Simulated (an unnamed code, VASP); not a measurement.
# Mn3Si: VASP beside the unnamed code

Aim: how closely do two programs agree when they are given the same cell, functional and k mesh? The cell is taken from a series of VASP runs on this material, whose earlier steps may have relaxed, scaled or displaced it; both programs get it as it stands.

Program: the unnamed code. Level of theory: plane waves, with VASP 6.6.1 beside it; relaxation of cell and atoms at r2SCAN. Results are calculated unless marked as measured.

### 1. Set-up

The structure is cubic, space group Fm-3m (No. 225). The conventional cell has a = 5.571 Å, b = 5.571 Å, c = 5.571 Å, α = 90.00°, β = 90.00°, γ = 90.00°. Nearest to Mn lie 4 Si at 2.41 Å and 4 Mn at 2.41 Å. Nearest to Mn lie 8 Mn at 2.41 Å and 6 Si at 2.79 Å. Nearest to Si lie 14 Mn at 2.41 to 2.79 Å. Farther neighbours are not listed.

### 2. The unnamed code: relaxation of cell and atoms, r2SCAN

The unnamed code runs on its default PAW (the set named soft_2) files.

The relaxed volume is the usual yardstick between codes: its relative difference is about their pressure difference at one cell divided by the bulk modulus.

File input.yaml:

```yaml
crystal:
  lattice:
    - [0.0, 2.7856151889, 2.7856151889]
    - [2.7856151889, 0.0, 2.7856151889]
    - [2.7856151889, 2.7856151889, 0.0]
  atoms:
    - { symbol: Mn, position: [0.75, 0.75, 0.75], spin: 4.0 }
    - { symbol: Mn, position: [0.25, 0.25, 0.25], spin: -4.0 }
    - { symbol: Mn, position: [0.5, 0.5, 0.5], spin: 4.0 }
    - { symbol: Si, position: [0.0, 0.0, 0.0] }
hamiltonian:
  xc: r2scan
  pseudopotentials: { kind: paw }
magnetization:
  spin_polarized: true
kpoints:
  mp_grid: { grid: [12, 12, 12] }
scf:
  occupations: { method: methfessel_paxton, width: 0.15 }
relax:
  f_tol: 0.01
  max_steps: 60
  cell: { stress_tol: 0.05 }
output:
  forces: true
  stress: true
  write_density: true
  write_potential: true
  elf: true
  volumetric_format: npy
```

Launch:

```console
dft run input.yaml --threads 4 --pin off --max-ram 9216MiB --backend cpu --events-out ev --progress --plain --runs-dir out
```

Numbers of over 12 decimals in the logs are rounded to 6 here.

Output:

```text
Engine: dft, x86_64-unknown-linux-gnu
Pseudopotentials: kind: paw
Pseudopotential: Mn, paw, valence charge 15, recommended cutoff 500 eV (meta_gga), Mn.paw
Pseudopotential: Si, paw, valence charge 4, recommended cutoff 500 eV (meta_gga), Si.paw
Functional definition: r2SCAN
  parameter k0 = 0.174
  parameter k1 = 0.065
  parameter a1 = 4.9479
  exchange = r2scan_x(k0 = k0, k1 = k1, a1 = a1)
  correlation = r2scan_c
Crystal: 4 atoms, lattice volume = 43.231 Å³
Basis set: ecut = 500 eV, 1067 PW (Γ), exchange–correlation on 120×120×120 points (64 copies of the dense FFT grid, shifted against one another)
Bands: 37, of which v1, the nominal top of the filled ones, is band 25 counted from 1 (24 counted from 0)
Symmetry: 24 space group operations
Space group: F-43m (ITA 216), of the structure as read, at distance tolerance 3.5e-5 Å
Magnetic group: BNS 216.74 (UNI 1576), of the structure as read, at distance tolerance 3.5e-5 Å
k-points: 72 of 1728 (time reversal used)
Non-local potential: Mn, projectors of the file, l = 0: 3, l = 1: 2, l = 2: 3, l = 3: 1
Non-local potential: Si, projectors of the file, l = 0: 2, l = 1: 2, l = 2: 2
PAW form: soft (Blöchl's): semilocal exchange-correlation on the pseudo side does not see the compensation charge
PAW frozen core: Mn, regenerated for the run's functional (the file was generated under x = pbe(κ = 0.804, μ = 0.219515), c = pbe(β = 0.066725))
PAW frozen core: Si, regenerated for the run's functional (the file was generated under x = pbe(κ = 0.804, μ = 0.219515), c = pbe(β = 0.066725))
PAW one-centre angular grid: Mn, 590 points (default); XC on 160 Gauss nodes
PAW one-centre angular grid: Si, 302 points (default); XC on 160 Gauss nodes
Initial density: superposition of atomic densities (chi_scale 0.1, normalization cell)
Starting moments: Σ|m| = 12 μB on 3 of 4 sites
Initial wavefunctions: pseudopotential atomic-orbital guess
Functional: x = r2scan, c = r2scan; τ floored in thin density (d = 2e-4 eV/Å³)
SCF iter   1: F=—  HF=-12346.520049 eV  |F-HF|=—  |Δ(HF+E_count)|=         —  Δρ=7.09e-2 (↑6.69e-2 ↓7.09e-2)  dr2=2.47e0  dr2_τ=4.66e-2  dr2_m=1.19e0  M=3.336 μB ∫|m|=9.957 μB  β_m=1.00  ethr=3.10e-3  ⟨swp⟩=5.3  Hψ=19846  notcnv=0  defer=6
Mixer restart at iter 1: flushing history
preconditioner: auto → Kerker (q_TF=auto, 2.786 Å⁻¹)  [metal: Δε(μ)=0.003 eV  Ē_g=9.832 eV  σ=0.150 eV  W_gap=0.01  n_scr=14 (ndim 8)  ℏωp=28.2 eV  f_vac=0.000  D(μ)=4.82/eV (n_scr^D=58)]
spin=Collinear: Kerker preconditioning applied to the charge; magnetization (m = ρ↑ − ρ↓) channel mixes plain (no charge-response kernel on spin).
SCF iter   2: F=—  HF=-12346.632203 eV  |F-HF|=—  |Δ(HF+E_count)|=   1.12e-1  Δρ=1.73e-2 (↑1.73e-2 ↓1.70e-2)  dr2=3.95e-1  dr2_τ=6.19e-3  dr2_m=6.83e-3  M=3.206 μB ∫|m|=9.818 μB  β_m=1.00  ethr=3.10e-3  ⟨swp⟩=3.3  Hψ=11014  notcnv=0  defer=748  κ⁻¹=1.0e0(r=1)
SCF iter   3: F=—  HF=-12348.121871 eV  |F-HF|=—  |Δ(HF+E_count)|=    1.49e0  Δρ=1.53e-2 (↑1.12e-2 ↓1.53e-2)  dr2=1.56e-1  dr2_τ=1.40e-3  dr2_m=2.60e-2  M=3.100 μB ∫|m|=9.526 μB  β_m=1.00  ethr=8.06e-4  ⟨swp⟩=2.0  Hψ=6272  notcnv=0  defer=748  κ⁻¹=9.5e-2(r=2)
SCF iter   4: F=—  HF=-12350.328647 eV  |F-HF|=—  |Δ(HF+E_count)|=         —  Δρ=7.50e-2 (↑7.50e-2 ↓7.43e-2)  dr2=2.17e-1  dr2_τ=3.29e-2  dr2_m=2.15e0  M=2.545 μB ∫|m|=7.410 μB  β_m=1.00  ethr=3.18e-4  ⟨swp⟩=2.0  Hψ=6468  notcnv=0  defer=756
Mixer restart at iter 4: flushing history
SCF iter   5: F=—  HF=-12350.386907 eV  |F-HF|=—  |Δ(HF+E_count)|=         —  Δρ=6.20e-2 (↑6.20e-2 ↓5.55e-2)  dr2=1.77e-1  dr2_τ=2.23e-2  dr2_m=1.32e0  M=1.358 μB ∫|m|=6.127 μB  β_m=0.64  ethr=3.18e-4  ⟨swp⟩=2.0  Hψ=9997  notcnv=0  defer=769
Mixer restart at iter 5: flushing history
SCF iter   6: F=—  HF=-12350.720699 eV  |F-HF|=—  |Δ(HF+E_count)|=   3.34e-1  Δρ=4.66e-2 (↑4.39e-2 ↓4.66e-2)  dr2=1.35e-1  dr2_τ=1.21e-2  dr2_m=7.77e-1  M=1.026 μB ∫|m|=5.822 μB  β_m=1.00  ethr=3.18e-4  ⟨swp⟩=2.5  Hψ=8928  notcnv=0  defer=764  κ⁻¹=1.0e0(r=1)
SCF iter   7: F=—  HF=-12350.969916 eV  |F-HF|=—  |Δ(HF+E_count)|=   2.49e-1  Δρ=2.10e-2 (↑2.10e-2 ↓1.50e-2)  dr2=1.23e-1  dr2_τ=2.13e-3  dr2_m=1.10e-1  M=1.000 μB ∫|m|=5.533 μB  β_m=1.00  ethr=2.76e-4  ⟨swp⟩=2.0  Hψ=9902  notcnv=0  defer=785  κ⁻¹=4.3e-2(r=2)
SCF iter   8: F=—  HF=-12351.282267 eV  |F-HF|=—  |Δ(HF+E_count)|=   3.12e-1  Δρ=1.53e-2 (↑1.33e-2 ↓1.53e-2)  dr2=6.39e-2  dr2_τ=9.59e-4  dr2_m=7.05e-2  M=1.000 μB ∫|m|=5.451 μB  β_m=1.00  ethr=2.51e-4  ⟨swp⟩=2.0  Hψ=10859  notcnv=0  defer=784  κ⁻¹=2.3e-2(r=3)
SCF iter   9: F=—  HF=-12351.649479 eV  |F-HF|=—  |Δ(HF+E_count)|=   3.67e-1  Δρ=5.64e-3 (↑5.64e-3 ↓3.77e-3)  dr2=2.57e-2  dr2_τ=1.02e-4  dr2_m=5.36e-3  M=1.000 μB ∫|m|=5.431 μB  β_m=1.00  ethr=1.30e-4  ⟨swp⟩=2.0  Hψ=9761  notcnv=0  defer=794  κ⁻¹=1.4e-3(r=4)
SCF iter  10: F=—  HF=-12351.800400 eV  |F-HF|=—  |Δ(HF+E_count)|=   1.51e-1  Δρ=5.25e-3 (↑5.06e-3 ↓5.25e-3)  dr2=1.17e-2  dr2_τ=1.45e-4  dr2_m=8.29e-3  M=1.000 μB ∫|m|=5.406 μB  β_m=1.00  ethr=5.25e-5  ⟨swp⟩=2.0  Hψ=10904  notcnv=0  defer=792  κ⁻¹=4.3e-4(r=5)
[...]
SCF iter  31: F=—  HF=-12351.836606 eV  |F-HF|=—  |Δ(HF+E_count)|=   4.91e-6  S|Δr|=    0.00e0  Δρ=8.46e-6 (↑8.46e-6 ↓7.88e-6)  dr2=5.31e-8  dr2_τ=5.19e-10  dr2_m=6.60e-9  M=1.000 μB ∫|m|=5.301 μB  β_m=1.20  ethr=2.04e-10  ⟨swp⟩=8.8  Hψ=37861  notcnv=0  κ⁻¹=2.6e-6(r=8)
SCF iter  32: F=—  HF=-12351.836606 eV  |F-HF|=—  |Δ(HF+E_count)|=   8.94e-8  S|Δr|=    0.00e0  Δρ=6.15e-6 (↑6.15e-6 ↓3.99e-6)  dr2=2.64e-8  dr2_τ=2.44e-10  dr2_m=3.63e-9  M=1.000 μB ∫|m|=5.302 μB  β_m=1.20  ethr=1.08e-10  ⟨swp⟩=7.2  Hψ=26913  notcnv=0  κ⁻¹=2.3e-5(r=8)
SCF iter  33: F=-12351.836606 eV  HF=-12351.836606 eV  |F-HF|=5.16e-8  |Δ(HF+E_count)|=   6.50e-9  S|Δr|=    0.00e0  Δρ=4.93e-6 (↑4.93e-6 ↓3.26e-6)  dr2=1.28e-8  dr2_τ=9.41e-11  dr2_m=4.75e-9  M=1.000 μB ∫|m|=5.302 μB  ethr=5.38e-11  ⟨swp⟩=7.1  Hψ=26936  notcnv=0
SCF 1 converged in 33 iterations: F = -12351.836606 eV  dr2 = 1.28e-8
  greatest PAW one-centre occupation: 1.002 electrons in one spin orbital (limit 2), on the Mn atom at site 2 (counted from 0), in its partial waves of l = 1
relax step   1: F+E_penalty+E_count = -12351.83660641 eV  Δ(F+E_penalty+E_count) = +0.000e0 eV  max|allowed force component| = 3.930e-17 eV/Å  Δτ_max = 0.0000 Å  P = +8.532 GPa  Ω = 43.231 Å³  (33 SCF iters, dr2 threshold 1.00e-7 eV, accepted)
[...]
relax step   2: F+E_penalty+E_count = -12351.87133298 eV  Δ(F+E_penalty+E_count) = -3.473e-2 eV  max|allowed force component| = 4.743e-17 eV/Å  Δτ_max = 0.0000 Å  P = +3.674 GPa  Ω = 44.161 Å³  energy of the carried Pulay correction = -3.689e-4 eV  (11 SCF iters, dr2 threshold 4.00e-7 eV, accepted)
[...]
relax step   3: F+E_penalty+E_count = -12351.87989743 eV  Δ(F+E_penalty+E_count) = -8.564e-3 eV  max|allowed force component| = 4.976e-17 eV/Å  Δτ_max = 0.0000 Å  P = +0.275 GPa  Ω = 44.891 Å³  energy of the carried Pulay correction = -6.532e-4 eV  (11 SCF iters, dr2 threshold 4.00e-7 eV, accepted)
[...]
relax step   4: F+E_penalty+E_count = -12351.87992650 eV  Δ(F+E_penalty+E_count) = -2.908e-5 eV  max|allowed force component| = 5.209e-17 eV/Å  Δτ_max = 0.0000 Å  P = +0.003 GPa  Ω = 44.951 Å³  energy of the carried Pulay correction = -6.763e-4 eV  (8 SCF iters, dr2 threshold 1.89e-7 eV, accepted)
[...]
relax step   5: F+E_penalty+E_count = -12351.88068944 eV  Δ(F+E_penalty+E_count) = -7.629e-4 eV  max|allowed force component| = 5.320e-17 eV/Å  Δτ_max = 0.0000 Å  P = +0.022 GPa  Ω = 44.951 Å³  stress off target by 2.24e-2 GPa  SCF on the basis re-selected at this cell (its energy is not comparable with the rows above)  (18 SCF iters)
basis re-selected at this cell: Δ(F+E_penalty+E_count) = -7.629e-4 eV, ΔP = +0.019 GPa vs the last step (what re-selecting the basis moved, of the pressure what is left beyond the Pulay correction that the steps carried, after the strain that the cell walked since its last selection, with what the two solves' SCF thresholds leave and, on support functions, any second-order correction that the steps lacked; it is no m [...]
SCF converged after 18 iterations
Stability not checked: this state was not tested for a lower state beside it, because cold or Methfessel-Paxton smearing, or corrected tetrahedra, fill the levels in a way that the test cannot read (fill_not_monotonic; see scf.lower_state_search)
Magnetization: 1.0000 μB (25.0000 up, 24.0000 down)
Absolute magnetization: 5.6672 μB (∫|ρ↑−ρ↓|, with the PAW one-centre terms)
Spin contamination: 1.9646 ħ² per cell (⟨S²⟩ above its minimum at these occupations)
Per-site moments (μB) at R_I (Å): [(-1.091711, 1.008147), (-1.091863, 1.008147), (3.076995, 1.008147), (0.070903, 1.008147)]
Free energy (F): -12351.880689 eV
Harris-Foulkes:  -12351.880689 eV  (|F-HF|=2.00e-11)
Internal energy: -12351.879725 eV  (E = F + TS)
E sigma→0 (E₀):  -12351.880448 eV
Entropy (-TS):   -0.000964 eV (-0.241 meV/atom)
Fermi energy:    18.314716 eV
--- Per-component energies (eV) ---
  E_band       = -582.011001
  E_kinetic    = 970.474918
  E_local      = -5619.671513  (includes V_loc(G=0)·N_el)
  E_nonlocal   = 748.025528
  E_hartree    = 2385.274514
  E_xc         = -387.618846
  E_vxc        = -545.471855  (∫ρ·V_xc dr)
  E_paw        = -4447.548632  (= ΣΔE_a)
  E_vpaw       = -942.003094  (= ΣTr[D̂ρ^β])
  E_aug_tail   = -0.000009  (compensation charges beyond the density's cutoff)
  E_vtau       = 36.086075  (kinetic-family band-sum trace: ∫τ·v_τ [+ j·A + Jᵃ·Aᵃ] dr)
  E_ewald      = -5999.890122
  E_core_change = -0.925562  (= ΣΔE_core)
  E_smearing   = -0.000964  (= −TS)
  E_closure    = -0.000000  (closes the sum)
  Σ components = -12351.880689   (vs F -12351.880689, Δ=0.00e0)
--- Forces (eV/Å), atoms counted from 1 ---
  atom   1  Mn    -0.00000000     0.00000000     0.00000000
  atom   2  Mn     0.00000000    -0.00000000    -0.00000000
  atom   3  Mn     0.00000000     0.00000000    -0.00000000
  atom   4  Si     0.00000000     0.00000000     0.00000000
  max |Σ_I F_I| component: 9.25e-18 eV/Å
--- Stress (GPa, compression-positive) ---
        0.022374       0.000000      -0.000000
        0.000000       0.022374       0.000000
        0.000000      -0.000000       0.022374
  P = ⅓ Tr σ = 0.0224 GPa (0.224 kbar)
--- Band table (eV; the first three rows and the last of 144) ---
  k-point 0 ↑: bands = [... 21 lower, 17.6502, 17.6502, 19.2779, 19.2779, 19.2779, 19.5765, 19.5765, 22.2385, ... 8 higher]
  k-point 1 ↑: bands = [... 21 lower, 17.6340, 17.6340, 19.1377, 19.1498, 19.1498, 19.5847, 19.5847, 22.2874, ... 8 higher]
  k-point 2 ↑: bands = [... 21 lower, 17.5900, 17.5900, 18.8453, 18.8721, 18.8721, 19.5216, 19.5216, 21.9427, ... 8 higher]
  k-point 71 ↓: bands = [... 21 lower, 16.0575, 16.5894, 16.7420, 19.4329, 19.4329, 19.5634, 19.5634, 20.2522, ... 8 higher]
--- Relaxed structure (4 steps of the walk, 4 accepted, 1 SCFs on fresh bases) ---
  F+E_penalty+E_count = -12351.88068944 eV   max|allowed force component| = 5.320e-17 eV/Å   (the final SCF, on the basis selected at the relaxed cell)
  cell:  # Å, volume = 44.9508 Å³
    - [0, 2.822079, 2.822079]
    - [2.822079, 0, 2.822079]
    - [2.822079, 2.822079, 0]
  atoms:
    - { symbol: Mn, position: [0.750000, 0.750000, 0.750000] }
    - { symbol: Mn, position: [0.25, 0.25, 0.25] }
    - { symbol: Mn, position: [0.5, 0.5, 0.5] }
    - { symbol: Si, position: [0, 0, 0] }
```

Elapsed: 78 s, on 4 threads of INTEL XEON PLATINUM 8581C at 2.10GHz (Emerald Rapids), shared host; peak memory 0.83 GiB; 4.9 min of CPU time.

(Part 1 of 2 ends here.)

[Lines on the potential files, build, host, timing and source positions are cut from VASP's logs without a mark.]

[Logs are printed without paths, hosts, clocks, repeated set-up lines and the standing remarks that a program may print on its own settings, such as how far it seeks lower states.]

[Hosts, paths, dates, database ids (printed as entryN), source tags and the programs' standing remarks are cut or masked in the printed files.]
